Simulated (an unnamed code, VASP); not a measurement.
**Si85Ge9 (amorphous Si0.9Ge0.1) in two plane-wave programs**

Wanted: the spread between two codes on one cell, functional and k mesh. Of the first pair: The structure shown is the start of the unnamed-code relaxation below; VASP solves that cell, so the two are compared at the walk's first step.

Calculated with the unnamed code; plane waves, with VASP 6.6.1 beside it; PBE.

## Step 1: Starting point

The cell holds 94 atoms: 85 Si and 9 Ge. Cell: a = 12.402 Å, b = 12.402 Å, c = 12.402 Å, α = 90.0°, β = 90.0°, γ = 90.0°. As first built, before any earlier steps moved the atoms or strained the cell (in the runner's words): 94 atoms (85 Si, 9 Ge) placed at random at 2.65 g/cm^3, melted at 3500 K for 10 ps at fixed volume with the Tersoff potential (Tersoff, Phys. Rev. B 39, 5566 (1989)). Quenched from 3500 K to 700 K at 3 K/ps and fixed volume, held 5 ps.

## Step 2: unnamed code: relaxation, PBE

The unnamed code runs on its default PAW (the set named soft_2) files.

The two programs are compared at the cell with which this relaxation starts, whose forces are those of its first step.

Input file input.yaml:

```yaml
crystal:
  lattice:
    - [12.4022, 0.0, 0.0]
    - [0.0, 12.4022, 0.0]
    - [0.0, 0.0, 12.4022]
  atoms:
    - { symbol: Si, position: [0.89934, 0.74794, 0.29456] }
    - { symbol: Si, position: [0.56652, 0.41131, 0.17767] }
    - { symbol: Si, position: [0.90548, 0.22542, 0.34321] }
    - { symbol: Si, position: [0.2296, 0.2262, 0.48699] }
    - { symbol: Si, position: [0.14457, 0.73675, 0.88901] }
    - { symbol: Si, position: [0.90087, 0.59583, 0.42188] }
    - { symbol: Si, position: [0.33636, 0.23434, 0.32827] }
    - { symbol: Si, position: [0.6164, 0.23325, 0.42583] }
    - { symbol: Si, position: [0.32709, 0.04778, 0.35516] }
    - { symbol: Si, position: [0.7325, 0.73201, 0.21252] }
    - { symbol: Si, position: [0.94129, 0.90413, 0.70923] }
    - { symbol: Si, position: [0.13642, 0.50991, 0.99902] }
    - { symbol: Si, position: [0.39236, 0.11522, 0.87864] }
    - { symbol: Si, position: [0.21249, 0.74666, 0.07207] }
    - { symbol: Si, position: [0.64505, 0.99152, 0.02433] }
    - { symbol: Si, position: [0.79527, 0.77187, 0.68634] }
    - { symbol: Si, position: [0.94086, 0.94931, 0.29749] }
    - { symbol: Si, position: [0.37338, 0.94863, 0.19667] }
    - { symbol: Si, position: [0.19419, 0.99777, 0.68676] }
    - { symbol: Si, position: [0.0979, 0.74208, 0.53419] }
    - { symbol: Si, position: [0.60793, 0.93723, 0.43379] }
    - { symbol: Si, position: [0.12674, 0.55848, 0.81244] }
    - { symbol: Si, position: [0.59564, 0.7828, 0.34177] }
    - { symbol: Si, position: [0.93232, 0.67628, 0.60181] }
    - { symbol: Si, position: [0.08478, 0.09092, 0.8242] }
    - { symbol: Si, position: [0.93682, 0.23548, 0.58162] }
    - { symbol: Si, position: [0.07449, 0.02791, 0.15663] }
    - { symbol: Si, position: [0.73284, 0.3513, 0.66738] }
    - { symbol: Si, position: [0.61607, 0.62539, 0.47998] }
    - { symbol: Si, position: [0.8155, 0.46868, 0.789] }
[... 58 atom lines left out ...]
    - { symbol: Ge, position: [0.2636, 0.71349, 0.64648] }
    - { symbol: Ge, position: [0.73992, 0.23533, 0.95834] }
    - { symbol: Ge, position: [0.73862, 0.95799, 0.58163] }
    - { symbol: Ge, position: [0.05025, 0.33444, 0.96228] }
    - { symbol: Ge, position: [0.05824, 0.36318, 0.64974] }
    - { symbol: Ge, position: [0.0483, 0.48389, 0.38055] }
kpoints:
  mp_grid: { grid: [1, 1, 1] }
hamiltonian:
  xc: pbe
scf:
  occupations: { method: fermi_dirac, width: 0.025 }
output:
  forces: true
relax:
  f_tol: 0.05
  max_steps: 150
  cell: {}
```

Started as:

```sh
$ dft run input.yaml --threads 4 --pin off --max-ram 12288MiB --backend cpu --events-out ev --progress --plain --runs-dir out
```

Numbers of over 12 decimals in the logs are rounded to 6 here.

Log:

```text
Engine: dft, x86_64-unknown-linux-gnu
Pseudopotentials: kind: paw
Pseudopotential: Si, paw, valence charge 4, recommended cutoff 420 eV (normal), Si.paw
Pseudopotential: Ge, paw, valence charge 14, recommended cutoff 420 eV (normal), Ge.paw
Functional definition: PBE
  parameter kappa = 0.804
  parameter beta = 0.066725
  exchange = pbe_x(kappa = kappa, mu = beta*pi^2/3)
  correlation = pbe_c(beta = beta)
Crystal: 94 atoms, lattice volume = 1907.639 Å³
Basis set: ecut = 420 eV, 37385 PW (Γ), exchange–correlation on 180×180×180 points (8 copies of the dense FFT grid, shifted against one another)
Bands: 327, of which v1, the nominal top of the filled ones, is band 233 counted from 1 (232 counted from 0)
Symmetry: 1 space group operations
Space group: P1 (ITA 1), of the structure as read, at distance tolerance 1.2e-4 Å
k-points: 1
Non-local potential: Si, projectors of the file, l = 0: 2, l = 1: 2, l = 2: 2
Non-local potential: Ge, projectors of the file, l = 0: 2, l = 1: 2, l = 2: 3, l = 3: 1
PAW form: soft (Blöchl's): semilocal exchange-correlation on the pseudo side does not see the compensation charge
PAW one-centre angular grid: Si, 110 points (default); XC on 64 Gauss nodes
PAW one-centre angular grid: Ge, 590 points (default); XC on 64 Gauss nodes
Initial density: superposition of atomic densities (neutral atoms: chi_scale 0, normalization atom), corrected by the library's trained network
Initial wavefunctions: pseudopotential atomic-orbital guess
Functional: x = pbe(κ = 0.804, μ = 0.219515), c = pbe(β = 0.066725)
SCF iter   1: F=—  HF=-92670.027113 eV  |F-HF|=—  |Δ(HF+E_count)|=         —  Δρ=3.85e-3  dr2=8.91e-1  ethr=1.77e-3  ⟨swp⟩=6.0  Hψ=1436  notcnv=0  defer=40
preconditioner: auto → Kerker (q_TF=auto, 2.157 Å⁻¹)  [metal: Δε(μ)=0.038 eV  Ē_g=7.571 eV  σ=0.025 eV  W_gap=0.36  n_scr=340 (ndim 8)  ℏωp=16.5 eV  f_vac=0.002  D(μ)=41.47/eV (n_scr^D=250)]
SCF iter   2: F=—  HF=-92669.929308 eV  |F-HF|=—  |Δ(HF+E_count)|=   9.78e-2  Δρ=2.21e-3  dr2=2.77e-1  ethr=1.91e-4  ⟨swp⟩=2.0  Hψ=380  notcnv=0  defer=72
SCF iter   3: F=—  HF=-92669.890700 eV  |F-HF|=—  |Δ(HF+E_count)|=   3.86e-2  Δρ=5.03e-4  dr2=1.26e-2  ethr=5.94e-5  ⟨swp⟩=3.0  Hψ=361  notcnv=0  defer=76
SCF iter   4: F=—  HF=-92669.890761 eV  |F-HF|=—  |Δ(HF+E_count)|=   6.11e-5  Δρ=2.62e-4  dr2=3.19e-3  ethr=2.71e-6  ⟨swp⟩=2.0  Hψ=480  notcnv=0  defer=76
SCF iter   5: F=—  HF=-92669.890647 eV  |F-HF|=—  |Δ(HF+E_count)|=   1.14e-4  Δρ=1.21e-4  dr2=1.01e-3  ethr=6.85e-7  ⟨swp⟩=2.0  Hψ=480  notcnv=0  defer=76
SCF iter   6: F=—  HF=-92669.890906 eV  |F-HF|=—  |Δ(HF+E_count)|=   2.58e-4  Δρ=4.91e-5  dr2=2.10e-4  ethr=2.17e-7  ⟨swp⟩=2.0  Hψ=468  notcnv=0  defer=76
SCF iter   7: F=—  HF=-92669.890942 eV  |F-HF|=—  |Δ(HF+E_count)|=   3.61e-5  Δρ=2.21e-5  dr2=4.83e-5  ethr=4.51e-8  ⟨swp⟩=2.0  Hψ=453  notcnv=0  defer=76
SCF iter   8: F=—  HF=-92669.891844 eV  |F-HF|=—  |Δ(HF+E_count)|=   9.02e-4  Δρ=9.44e-6  dr2=7.53e-6  ethr=1.04e-8  ⟨swp⟩=2.0  Hψ=529  notcnv=0  defer=76
SCF iter   9: F=—  HF=-92669.891846 eV  |F-HF|=—  |Δ(HF+E_count)|=   2.12e-6  Δρ=5.58e-6  dr2=1.37e-6  ethr=1.62e-9  ⟨swp⟩=2.0  Hψ=485  notcnv=0  defer=76
SCF iter  10: F=—  HF=-92669.891846 eV  |F-HF|=—  |Δ(HF+E_count)|=   1.76e-7  Δρ=2.58e-6  dr2=3.71e-7  ethr=2.95e-10  ⟨swp⟩=2.0  Hψ=485  notcnv=0  defer=76
SCF iter  11: F=-92669.891846 eV  HF=-92669.891846 eV  |F-HF|=1.55e-8  |Δ(HF+E_count)|=   1.90e-8  Δρ=9.72e-7  dr2=7.07e-8  ethr=2.15e-11  ⟨swp⟩=4.0  Hψ=913  notcnv=0
SCF 1 converged in 11 iterations: F = -92669.891846 eV  dr2 = 7.07e-8
  greatest PAW one-centre occupation: 0.998 electrons in one spin orbital (limit 2), on the Ge atom at site 85 (counted from 0), in its partial waves of l = 2
relax step   1: F+E_penalty+E_count = -92669.89184575 eV  Δ(F+E_penalty+E_count) = +0.000e0 eV  max|allowed force component| = 2.280e0 eV/Å  Δτ_max = 0.0000 Å  P = +0.609 GPa  Ω = 1907.639 Å³  (11 SCF iters, dr2 threshold 1.00e-7 eV, accepted)
Crystal: 94 atoms, lattice volume = 1907.674 Å³
Basis set: ecut = 420 eV, 37253 PW (Γ), exchange–correlation on 180×180×180 points (8 copies of the dense FFT grid, shifted against one another)
Initial density: handed on by an earlier stage of this run
Initial wavefunctions: those handed on with the density
iter 1 solved again at ethr=3.69e-4 eV; its pass at ethr=3.10e-3 eV (dr2=1.72e0 eV) is discarded
SCF iter   1: F=—  HF=-92676.601882 eV  |F-HF|=—  |Δ(HF+E_count)|=         —  Δρ=7.80e-3  dr2=1.77e0  ethr=3.69e-4  ⟨swp⟩=9.0  Hψ=1619  notcnv=0  defer=1
preconditioner: auto → Kerker (q_TF=auto, 2.157 Å⁻¹)  [metal: Δε(μ)=0.021 eV  Ē_g=7.620 eV  σ=0.025 eV  W_gap=0.21  n_scr=326 (ndim 8)  ℏωp=16.5 eV  f_vac=0.003  D(μ)=38.55/eV (n_scr^D=236)]
SCF iter   2: F=—  HF=-92676.399639 eV  |F-HF|=—  |Δ(HF+E_count)|=   2.02e-1  Δρ=4.51e-3  dr2=5.32e-1  ethr=3.69e-4  ⟨swp⟩=1.0  Hψ=377  notcnv=0  defer=1
[...]
atom  88  Ge    -0.00564814    -0.00242818    -0.00290642
  atom  89  Ge    -0.00631734    -0.01370810    -0.00485354
  atom  90  Ge    -0.00113696    -0.00376901    -0.00741028
  atom  91  Ge     0.00396555    -0.00245114    -0.00526765
  atom  92  Ge    -0.00408774    -0.00317971     0.00341268
  atom  93  Ge     0.00332822    -0.00597385    -0.00808341
  atom  94  Ge     0.00768106    -0.00030318    -0.00129998
  max |Σ_I F_I| component: 4.68e-6 eV/Å
--- Stress (GPa, compression-positive) ---
       -0.003534       0.016073      -0.002390
        0.016073      -0.000067      -0.003647
       -0.002390      -0.003647       0.019645
  P = ⅓ Tr σ = 0.0053 GPa (0.053 kbar)
--- Relaxed structure (20 steps of the walk, 19 accepted, 1 SCFs on fresh bases) ---
  F+E_penalty+E_count = -92679.37152370 eV   max|allowed force component| = 2.303e-2 eV/Å   (the final SCF, on the basis selected at the relaxed cell)
  cell:  # Å, volume = 1920.6410 Å³
    - [12.411061, 0.453109, -0.192967]
    - [0.453109, 12.442572, 0.096359]
    - [-0.192967, 0.096359, 12.457747]
  atoms:
    - { symbol: Si, position: [0.895894, 0.735906, 0.276897] }
    - { symbol: Si, position: [0.563852, 0.423476, 0.176621] }
    - { symbol: Si, position: [0.910521, 0.218890, 0.336453] }
    - { symbol: Si, position: [0.232492, 0.252534, 0.473537] }
    - { symbol: Si, position: [0.149844, 0.757827, 0.893412] }
    - { symbol: Si, position: [0.913965, 0.592326, 0.408009] }
    - { symbol: Si, position: [0.347279, 0.235225, 0.328018] }
    - { symbol: Si, position: [0.629399, 0.214515, 0.426630] }
    - { symbol: Si, position: [0.316052, 0.044851, 0.342424] }
    - { symbol: Si, position: [0.714336, 0.715566, 0.218225] }
    - { symbol: Si, position: [0.926460, 0.900449, 0.742245] }
    - { symbol: Si, position: [0.104885, 0.509894, 1.005588] }
    - { symbol: Si, position: [0.396885, 0.122299, 0.889226] }
    - { symbol: Si, position: [0.223580, 0.767744, 0.068981] }
    - { symbol: Si, position: [0.656849, 0.985103, 0.018342] }
    - { symbol: Si, position: [0.807238, 0.775012, 0.669666] }
    - { symbol: Si, position: [0.925494, 0.923362, 0.325248] }
    - { symbol: Si, position: [0.401262, 0.946356, 0.206574] }
    - { symbol: Si, position: [0.183380, 1.014841, 0.685924] }
    - { symbol: Si, position: [0.092296, 0.756714, 0.541532] }
    - { symbol: Si, position: [0.595390, 0.934609, 0.432407] }
    - { symbol: Si, position: [0.124296, 0.580152, 0.829837] }
    - { symbol: Si, position: [0.603250, 0.758470, 0.361802] }
    - { symbol: Si, position: [0.941418, 0.662392, 0.579374] }
[...]
- { symbol: Si, position: [0.979441, 0.849404, 0.916607] }
    - { symbol: Si, position: [0.204821, 0.535280, 0.269806] }
    - { symbol: Si, position: [0.501726, 0.459709, 0.905183] }
    - { symbol: Si, position: [0.851729, 0.728097, 0.969135] }
    - { symbol: Si, position: [0.648822, 0.066659, 0.310664] }
    - { symbol: Si, position: [0.759451, 0.494542, 0.412584] }
    - { symbol: Si, position: [0.251021, 0.526417, 0.699048] }
    - { symbol: Si, position: [0.888100, -0.00832504, 0.497360] }
    - { symbol: Ge, position: [0.475845, 0.852803, 0.793356] }
    - { symbol: Ge, position: [0.408641, 0.972674, 0.504650] }
    - { symbol: Ge, position: [0.436839, 0.200641, 0.058424] }
    - { symbol: Ge, position: [0.258306, 0.715616, 0.643777] }
    - { symbol: Ge, position: [0.746820, 0.242461, 0.962432] }
    - { symbol: Ge, position: [0.721498, 0.936962, 0.582245] }
    - { symbol: Ge, position: [0.050063, 0.331422, 0.965718] }
    - { symbol: Ge, position: [0.039419, 0.349828, 0.639216] }
    - { symbol: Ge, position: [0.060780, 0.462827, 0.367884] }
```

It took 4.6 min on 4 threads of Intel Xeon at 2.80GHz (Skylake/Cascade Lake), shared host; peak memory 2.2 GiB.

In the SCF lines HF is the Harris–Foulkes energy and dr2 the Hartree energy of the density residual, in eV; the loop may stop once dr2 is under the threshold and the program's other checks hold. Hψ counts applications of the Hamiltonian.

(Part 1 of 2 ends here.)

[Lines on the potential files, build, host, timing and source positions are cut from VASP's logs without a mark.]

[Logs are printed without paths, hosts, clocks, repeated set-up lines and the standing remarks that a program may print on its own settings, such as how far it seeks lower states.]

[Hosts, paths, dates, database ids (printed as entryN), source tags and the programs' standing remarks are cut or masked in the printed files.]

[VASP runs that did not converge can be left out without a line of their own.]
